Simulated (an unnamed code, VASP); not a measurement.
## InH3O3 (R-3) in two plane-wave programs

Aim: how closely do two programs agree when they are given the same cell, functional and k mesh? Of the first pair: The structure shown is the start of the unnamed-code relaxation below; VASP solves that cell, so the two are compared at the walk's first step.

Calculated with the unnamed code; plane waves, with VASP 6.6.1 beside it; r2SCAN.

### 1. The starting structure

Symmetry: R-3, No. 148, trigonal system. Conventional cell: a = 11.299 Å, b = 11.299 Å, c = 6.842 Å, α = 90.00°, β = 90.00°, γ = 120.00°. Nearest to In lie 6 O at 2.16 to 2.20 Å. Nearest to In lie 6 O at 2.17 Å. Nearest to H lie 1 O at 0.99 Å. H has 1 O at 0.99 Å nearest. O has 2 H at 0.99 to 1.68 Å and 2 In at 2.17 to 2.20 Å nearest. O has 2 H at 0.99 to 1.83 Å and 2 In at 2.16 to 2.17 Å nearest. Farther neighbours and most contacts between anions are not listed.

### 2. The unnamed code: relaxation, r2SCAN

The unnamed code runs on its PAW soft_1 files.

The two programs are compared at the cell with which this relaxation starts, whose forces are those of its first step.

Input file input.yaml:

```yaml
crystal:
  lattice:
    - [5.6493114, 3.2616314, 2.2805954]
    - [-5.6493114, 3.2616314, 2.2805954]
    - [0.0, -6.5232629, 2.2805954]
  atoms:
    - { symbol: In, position: [1.0, 0.0, 0.5] }
    - { symbol: In, position: [0.5, 0.0, 0.0] }
    - { symbol: In, position: [0.0, 0.5, 0.0] }
    - { symbol: In, position: [0.5, 0.5, 0.5] }
    - { symbol: H, position: [0.82596194, 0.27691496, 0.45173923] }
    - { symbol: H, position: [0.17403806, 0.72308504, 0.54826077] }
    - { symbol: H, position: [0.04288889, 0.3570942, 0.31375178] }
    - { symbol: H, position: [0.95711111, 0.6429058, 0.68624822] }
    - { symbol: H, position: [0.27691496, 0.45173923, 0.82596194] }
    - { symbol: H, position: [0.72308504, 0.54826077, 0.17403806] }
    - { symbol: H, position: [0.3570942, 0.31375178, 0.04288889] }
    - { symbol: H, position: [0.6429058, 0.68624822, 0.95711111] }
    - { symbol: H, position: [0.45173923, 0.82596194, 0.27691496] }
    - { symbol: H, position: [0.54826077, 0.17403806, 0.72308504] }
    - { symbol: H, position: [0.31375178, 0.04288889, 0.3570942] }
    - { symbol: H, position: [0.68624822, 0.95711111, 0.6429058] }
    - { symbol: O, position: [0.83149411, 0.15997256, 0.32624156] }
    - { symbol: O, position: [0.16850589, 0.84002744, 0.67375844] }
    - { symbol: O, position: [0.16695098, 0.48672798, 0.31797832] }
    - { symbol: O, position: [0.83304902, 0.51327202, 0.68202168] }
    - { symbol: O, position: [0.15997256, 0.32624156, 0.83149411] }
    - { symbol: O, position: [0.84002744, 0.67375844, 0.16850589] }
    - { symbol: O, position: [0.48672798, 0.31797832, 0.16695098] }
    - { symbol: O, position: [0.51327202, 0.68202168, 0.83304902] }
    - { symbol: O, position: [0.32624156, 0.83149411, 0.15997256] }
    - { symbol: O, position: [0.67375844, 0.16850589, 0.84002744] }
    - { symbol: O, position: [0.31797832, 0.16695098, 0.48672798] }
    - { symbol: O, position: [0.68202168, 0.83304902, 0.51327202] }
basis:
  ecutwfc: 500
  xc_grid: 2
hamiltonian:
  xc: r2scan
  pseudopotentials: { kind: paw, paw: { folder: soft_1 } }
kpoints:
  mp_grid: { grid: [5, 5, 5] }
scf:
  occupations: { method: fermi_dirac, width: 0.01 }
  max_iter: 150
output:
  forces: true
  stress: true
relax:
  f_tol: 0.01
  max_steps: 60
  cell: {}
checkpoint:
  write: "../r2scan.run"
  compress: false
  write_wavefunctions: false
  write_every: 100000
```

On the command line:

```bash
$ dft run input.yaml --threads 4 --pin off --max-ram 6594MiB --backend cpu --events-out ev --progress --plain --runs-dir out
```

Numbers of over 12 decimals in the logs are rounded to 6 here.

Log:

```text
Engine: dft, x86_64-unknown-linux-gnu
Pseudopotentials: kind: paw
Pseudopotential: In, paw, valence charge 13, recommended cutoff 500 eV (meta_gga), soft_1/In.paw
Pseudopotential: H, paw, valence charge 1, recommended cutoff 500 eV (meta_gga), soft_1/H.paw
Pseudopotential: O, paw, valence charge 6, recommended cutoff 500 eV (meta_gga), soft_1/O.paw
Functional definition: r2SCAN
  parameter k0 = 0.174
  parameter k1 = 0.065
  parameter a1 = 4.9479
  exchange = r2scan_x(k0 = k0, k1 = k1, a1 = a1)
  correlation = r2scan_c
Crystal: 28 atoms, lattice volume = 252.133 Å³
Basis set: ecut = 500 eV, 6447 PW (Γ), exchange–correlation on 108×108×108 points (8 copies of the dense FFT grid, shifted against one another)
Bands: 96, of which v1, the nominal top of the filled ones, is band 68 counted from 1 (67 counted from 0)
Symmetry: 6 space group operations
Space group: R-3 (ITA 148), of the structure as read, at distance tolerance 6.3e-5 Å
k-points: 23 of 125
Non-local potential: In, projectors of the file, l = 0: 2, l = 1: 2, l = 2: 2, l = 3: 1
Non-local potential: H, projectors of the file, l = 0: 2, l = 1: 1
Non-local potential: O, projectors of the file, l = 0: 2, l = 1: 2, l = 2: 1
PAW form: soft (Blöchl's): semilocal exchange-correlation on the pseudo side does not see the compensation charge
PAW frozen core: In, regenerated for the run's functional (the file was generated under x = pbe(κ = 0.804, μ = 0.219515), c = pbe(β = 0.066725))
PAW frozen core: O, regenerated for the run's functional (the file was generated under x = pbe(κ = 0.804, μ = 0.219515), c = pbe(β = 0.066725))
PAW one-centre angular grid: In, 590 points (default); XC on 160 Gauss nodes
PAW one-centre angular grid: H, 302 points (default); XC on 160 Gauss nodes
PAW one-centre angular grid: O, 302 points (default); XC on 160 Gauss nodes
Initial density: superposition of atomic densities (chi_scale 0.1, normalization cell, long waves kept (reshape's long-wave potential 0.05 eV rms))
Initial wavefunctions: pseudopotential atomic-orbital guess
Functional: x = r2scan, c = r2scan; τ floored in thin density (d = 2e-4 eV/Å³)
SCF iter   1: F=—  HF=-29474.624647 eV  |F-HF|=—  |Δ(HF+E_count)|=         —  Δρ=9.83e-2  dr2=2.06e1  dr2_τ=2.10e0  ethr=3.10e-3  ⟨swp⟩=6.0  Hψ=9024  notcnv=0  defer=39
preconditioner: auto → Resta (q_TF=auto, 2.462 Å⁻¹)  ε∞=2.8  [insulator: Δε(μ)=4.025 eV  Ē_g=20.330 eV  σ=0.010 eV  W_gap=1.00  n_scr=54 (ndim 8)  ℏωp=27.3 eV  f_vac=0.031  D(μ)=0.00/eV (n_scr^D=0)  ε∞_Penn≈2.8]
SCF iter   2: F=—  HF=-29469.430993 eV  |F-HF|=—  |Δ(HF+E_count)|=    5.19e0  Δρ=4.37e-2  dr2=3.42e0  dr2_τ=3.08e-1  ethr=3.10e-3  ⟨swp⟩=3.0  Hψ=4343  notcnv=0  defer=531
SCF iter   3: F=—  HF=-29469.200636 eV  |F-HF|=—  |Δ(HF+E_count)|=   2.30e-1  Δρ=1.37e-2  dr2=5.14e-1  dr2_τ=4.11e-2  ethr=2.52e-3  ⟨swp⟩=3.0  Hψ=3095  notcnv=0  defer=140
automatic band count: iteration 3 solves 79 bands in place of 96: the levels show a gap, and the empty bands left out lie too high to hold charge; the band table lists the bands solved (type scf.n_extra_bands for more)
SCF iter   4: F=—  HF=-29469.126835 eV  |F-HF|=—  |Δ(HF+E_count)|=   7.38e-2  Δρ=4.07e-3  dr2=3.41e-2  dr2_τ=3.46e-3  ethr=3.78e-4  ⟨swp⟩=2.9  Hψ=3332  notcnv=0  defer=140
SCF iter   5: F=—  HF=-29469.131938 eV  |F-HF|=—  |Δ(HF+E_count)|=   5.10e-3  Δρ=1.07e-3  dr2=3.32e-3  dr2_τ=1.19e-4  ethr=2.51e-5  ⟨swp⟩=2.7  Hψ=3193  notcnv=0  defer=140
SCF iter   6: F=—  HF=-29469.133859 eV  |F-HF|=—  |Δ(HF+E_count)|=   1.92e-3  Δρ=6.28e-4  dr2=7.85e-4  dr2_τ=8.31e-5  ethr=2.44e-6  ⟨swp⟩=2.5  Hψ=3227  notcnv=0  defer=140
SCF iter   7: F=—  HF=-29469.133792 eV  |F-HF|=—  |Δ(HF+E_count)|=   6.70e-5  Δρ=1.59e-4  dr2=7.26e-5  dr2_τ=4.68e-6  ethr=5.77e-7  ⟨swp⟩=2.7  Hψ=4345  notcnv=0  defer=140
SCF iter   8: F=—  HF=-29469.133770 eV  |F-HF|=—  |Δ(HF+E_count)|=   2.22e-5  Δρ=4.59e-5  dr2=6.29e-6  dr2_τ=3.91e-7  ethr=5.34e-8  ⟨swp⟩=2.0  Hψ=3332  notcnv=0  defer=140
SCF iter   9: F=—  HF=-29469.133780 eV  |F-HF|=—  |Δ(HF+E_count)|=   9.91e-6  Δρ=1.04e-5  dr2=3.32e-7  dr2_τ=1.14e-8  ethr=4.63e-9  ⟨swp⟩=2.6  Hψ=3388  notcnv=0  defer=140
SCF iter  10: F=-29469.133780 eV  HF=-29469.133780 eV  |F-HF|=2.67e-9  |Δ(HF+E_count)|=   5.30e-7  Δρ=2.43e-6  dr2=1.46e-8  dr2_τ=6.21e-10  ethr=7.35e-11  ⟨swp⟩=5.1  Hψ=7051  notcnv=0
SCF 1 converged in 10 iterations: F = -29469.133780 eV  dr2 = 1.46e-8
  greatest PAW one-centre occupation: 0.991 electrons in one spin orbital (limit 2), on the In atom at site 2 (counted from 0), in its partial waves of l = 2
relax step   1: F+E_penalty+E_count = -29469.13378049 eV  Δ(F+E_penalty+E_count) = +0.000e0 eV  max|allowed force component| = 1.195e-1 eV/Å  Δτ_max = 0.0000 Å  P = -0.263 GPa  Ω = 252.133 Å³  (10 SCF iters, dr2 threshold 1.00e-7 eV, accepted)
[...]
relax step   5: F+E_penalty+E_count = -29469.14641762 eV  Δ(F+E_penalty+E_count) = -3.139e-4 eV  max|allowed force component| = 2.504e-3 eV/Å  Δτ_max = 0.0020 Å  P = -0.002 GPa  Ω = 253.978 Å³  energy of the carried Pulay correction = -1.125e-3 eV  (5 SCF iters, dr2 threshold 1.07e-7 eV, accepted)
[...]
relax step   6: F+E_penalty+E_count = -29469.14750788 eV  Δ(F+E_penalty+E_count) = -1.090e-3 eV  max|allowed force component| = 2.450e-3 eV/Å  Δτ_max = 0.0000 Å  P = -0.004 GPa  Ω = 253.978 Å³  stress off target by 8.76e-3 GPa  SCF on the basis re-selected at this cell (its energy is not comparable with the rows above)  (5 SCF iters)
basis re-selected at this cell: Δ(F+E_penalty+E_count) = -1.090e-3 eV, ΔP = -0.001 GPa vs the last step (what re-selecting the basis moved, of the pressure what is left beyond the Pulay correction that the steps carried, after the strain that the cell walked since its last selection, with what the two solves' SCF thresholds leave and, on support functions, any second-order correction that the steps lacked; it is no m [...]
SCF converged after 5 iterations
Free energy (F): -29469.147508 eV
Harris-Foulkes:  -29469.147508 eV  (|F-HF|=1.20e-10)
Internal energy: -29469.147508 eV  (E = F + TS)
E sigma→0 (E₀):  -29469.147508 eV
Fermi energy:    5.441303 eV
--- Per-component energies (eV) ---
  E_band       = -628.366365
  E_kinetic    = 3089.546744
  E_local      = -9901.871926  (includes V_loc(G=0)·N_el)
  E_nonlocal   = 1955.747690
  E_hartree    = 3798.537798
  E_xc         = -1475.136823
  E_vxc        = -1746.918748  (∫ρ·V_xc dr)
  E_paw        = -18955.519856  (= ΣΔE_a)
  E_vpaw       = -1736.609214  (= ΣTr[D̂ρ^β])
  E_aug_tail   = 0.002034  (compensation charges beyond the density's cutoff)
  E_vtau       = 114.661485  (kinetic-family band-sum trace: ∫τ·v_τ [+ j·A + Jᵃ·Aᵃ] dr)
  E_ewald      = -7983.932075
  E_core_change = 3.478905  (= ΣΔE_core)
  E_smearing   = -0.000000  (= −TS)
  E_closure    = 0.000000  (closes the sum)
  Σ components = -29469.147508   (vs F -29469.147508, Δ=0.00e0)
--- Forces (eV/Å), atoms counted from 1 ---
  atom   1  In     0.00000000     0.00000000    -0.00000000
  atom   2  In    -0.00000000     0.00000000    -0.00000000
  atom   3  In     0.00000000    -0.00000000    -0.00000000
  atom   4  In     0.00000000     0.00000000     0.00000000
  atom   5  H     -0.00090682     0.00060335     0.00227563
  atom   6  H      0.00090682    -0.00060335    -0.00227563
  atom   7  H     -0.00099275     0.00016928     0.00202072
  atom   8  H      0.00099275    -0.00016928    -0.00202072
  atom   9  H      0.00097592     0.00048365     0.00227563
  atom  10  H     -0.00097592    -0.00048365    -0.00227563
  atom  11  H      0.00064298     0.00077510     0.00202072
  atom  12  H     -0.00064298    -0.00077510    -0.00202072
  atom  13  H     -0.00006910    -0.00108700     0.00227563
  atom  14  H      0.00006910     0.00108700    -0.00227563
  atom  15  H      0.00034977    -0.00094439     0.00202072
  atom  16  H     -0.00034977     0.00094439    -0.00202072
  atom  17  O      0.00082631    -0.00059547    -0.00244964
  atom  18  O     -0.00082631     0.00059547     0.00244964
  atom  19  O     -0.00130022     0.00059143    -0.00182557
  atom  20  O      0.00130022    -0.00059143     0.00182557
  atom  21  O     -0.00092885    -0.00041787    -0.00244964
  atom  22  O      0.00092885     0.00041787     0.00244964
  atom  23  O      0.00116230     0.00083031    -0.00182557
  atom  24  O     -0.00116230    -0.00083031     0.00182557
  atom  25  O      0.00010254     0.00101335    -0.00244964
  atom  26  O     -0.00010254    -0.00101335     0.00244964
  atom  27  O      0.00013792    -0.00142174    -0.00182557
  atom  28  O     -0.00013792     0.00142174     0.00182557
  max |Σ_I F_I| component: 8.67e-19 eV/Å
--- Stress (GPa, compression-positive) ---
       -0.001051      -0.000003      -0.000000
        0.000003      -0.001051       0.000000
        0.000000       0.000000      -0.008757
  P = ⅓ Tr σ = -0.0036 GPa (-0.036 kbar)
--- Relaxed structure (5 steps of the walk, 5 accepted, 1 SCFs on fresh bases) ---
  F+E_penalty+E_count = -29469.14750788 eV   max|allowed force component| = 2.450e-3 eV/Å   (the final SCF, on the basis selected at the relaxed cell)
  cell:  # Å, volume = 253.9783 Å³
    - [5.662071, 3.268998, 2.286944]
    - [-5.662071, 3.268998, 2.286944]
    - [-2.1682115880059527e-18, -6.537996, 2.286944]
  atoms:
    - { symbol: In, position: [1.0, 0.0, 0.500000] }
    - { symbol: In, position: [0.500000, 0.0, -2.7755575615628914e-17] }
    - { symbol: In, position: [0.0, 0.500000, -2.7755575615628914e-17] }
    - { symbol: In, position: [0.5, 0.5, 0.500000] }
    - { symbol: H, position: [0.826059, 0.273729, 0.448502] }
    - { symbol: H, position: [0.173941, 0.726271, 0.551498] }
    - { symbol: H, position: [0.045397, 0.356875, 0.311039] }
    - { symbol: H, position: [0.954603, 0.643125, 0.688961] }
    - { symbol: H, position: [0.273729, 0.448502, 0.826059] }
    - { symbol: H, position: [0.726271, 0.551498, 0.173941] }
    - { symbol: H, position: [0.356875, 0.311039, 0.045397] }
    - { symbol: H, position: [0.643125, 0.688961, 0.954603] }
    - { symbol: H, position: [0.448502, 0.826059, 0.273729] }
    - { symbol: H, position: [0.551498, 0.173941, 0.726271] }
    - { symbol: H, position: [0.311039, 0.045397, 0.356875] }
    - { symbol: H, position: [0.688961, 0.954603, 0.643125] }
    - { symbol: O, position: [0.830508, 0.156562, 0.323951] }
    - { symbol: O, position: [0.169492, 0.843438, 0.676049] }
    - { symbol: O, position: [0.168450, 0.486755, 0.316539] }
    - { symbol: O, position: [0.831550, 0.513245, 0.683461] }
    - { symbol: O, position: [0.156562, 0.323951, 0.830508] }
    - { symbol: O, position: [0.843438, 0.676049, 0.169492] }
    - { symbol: O, position: [0.486755, 0.316539, 0.168450] }
    - { symbol: O, position: [0.513245, 0.683461, 0.831550] }
    - { symbol: O, position: [0.323951, 0.830508, 0.156562] }
    - { symbol: O, position: [0.676049, 0.169492, 0.843438] }
    - { symbol: O, position: [0.316539, 0.168450, 0.486755] }
    - { symbol: O, position: [0.683461, 0.831550, 0.513245] }
```

Elapsed: 36 s, on 4 threads of Intel Xeon 6975P-C (Granite Rapids), shared host; peak memory 1.5 GiB.

[end of part 1 of 3]

[Lines on the potential files, build, host, timing and source positions are cut from VASP's logs without a mark.]

[Logs are printed without paths, hosts, clocks, repeated set-up lines and the standing remarks that a program may print on its own settings, such as how far it seeks lower states.]

[Hosts, paths, dates, database ids (printed as entryN), source tags and the programs' standing remarks are cut or masked in the printed files.]

[VASP runs that did not converge can be left out without a line of their own.]
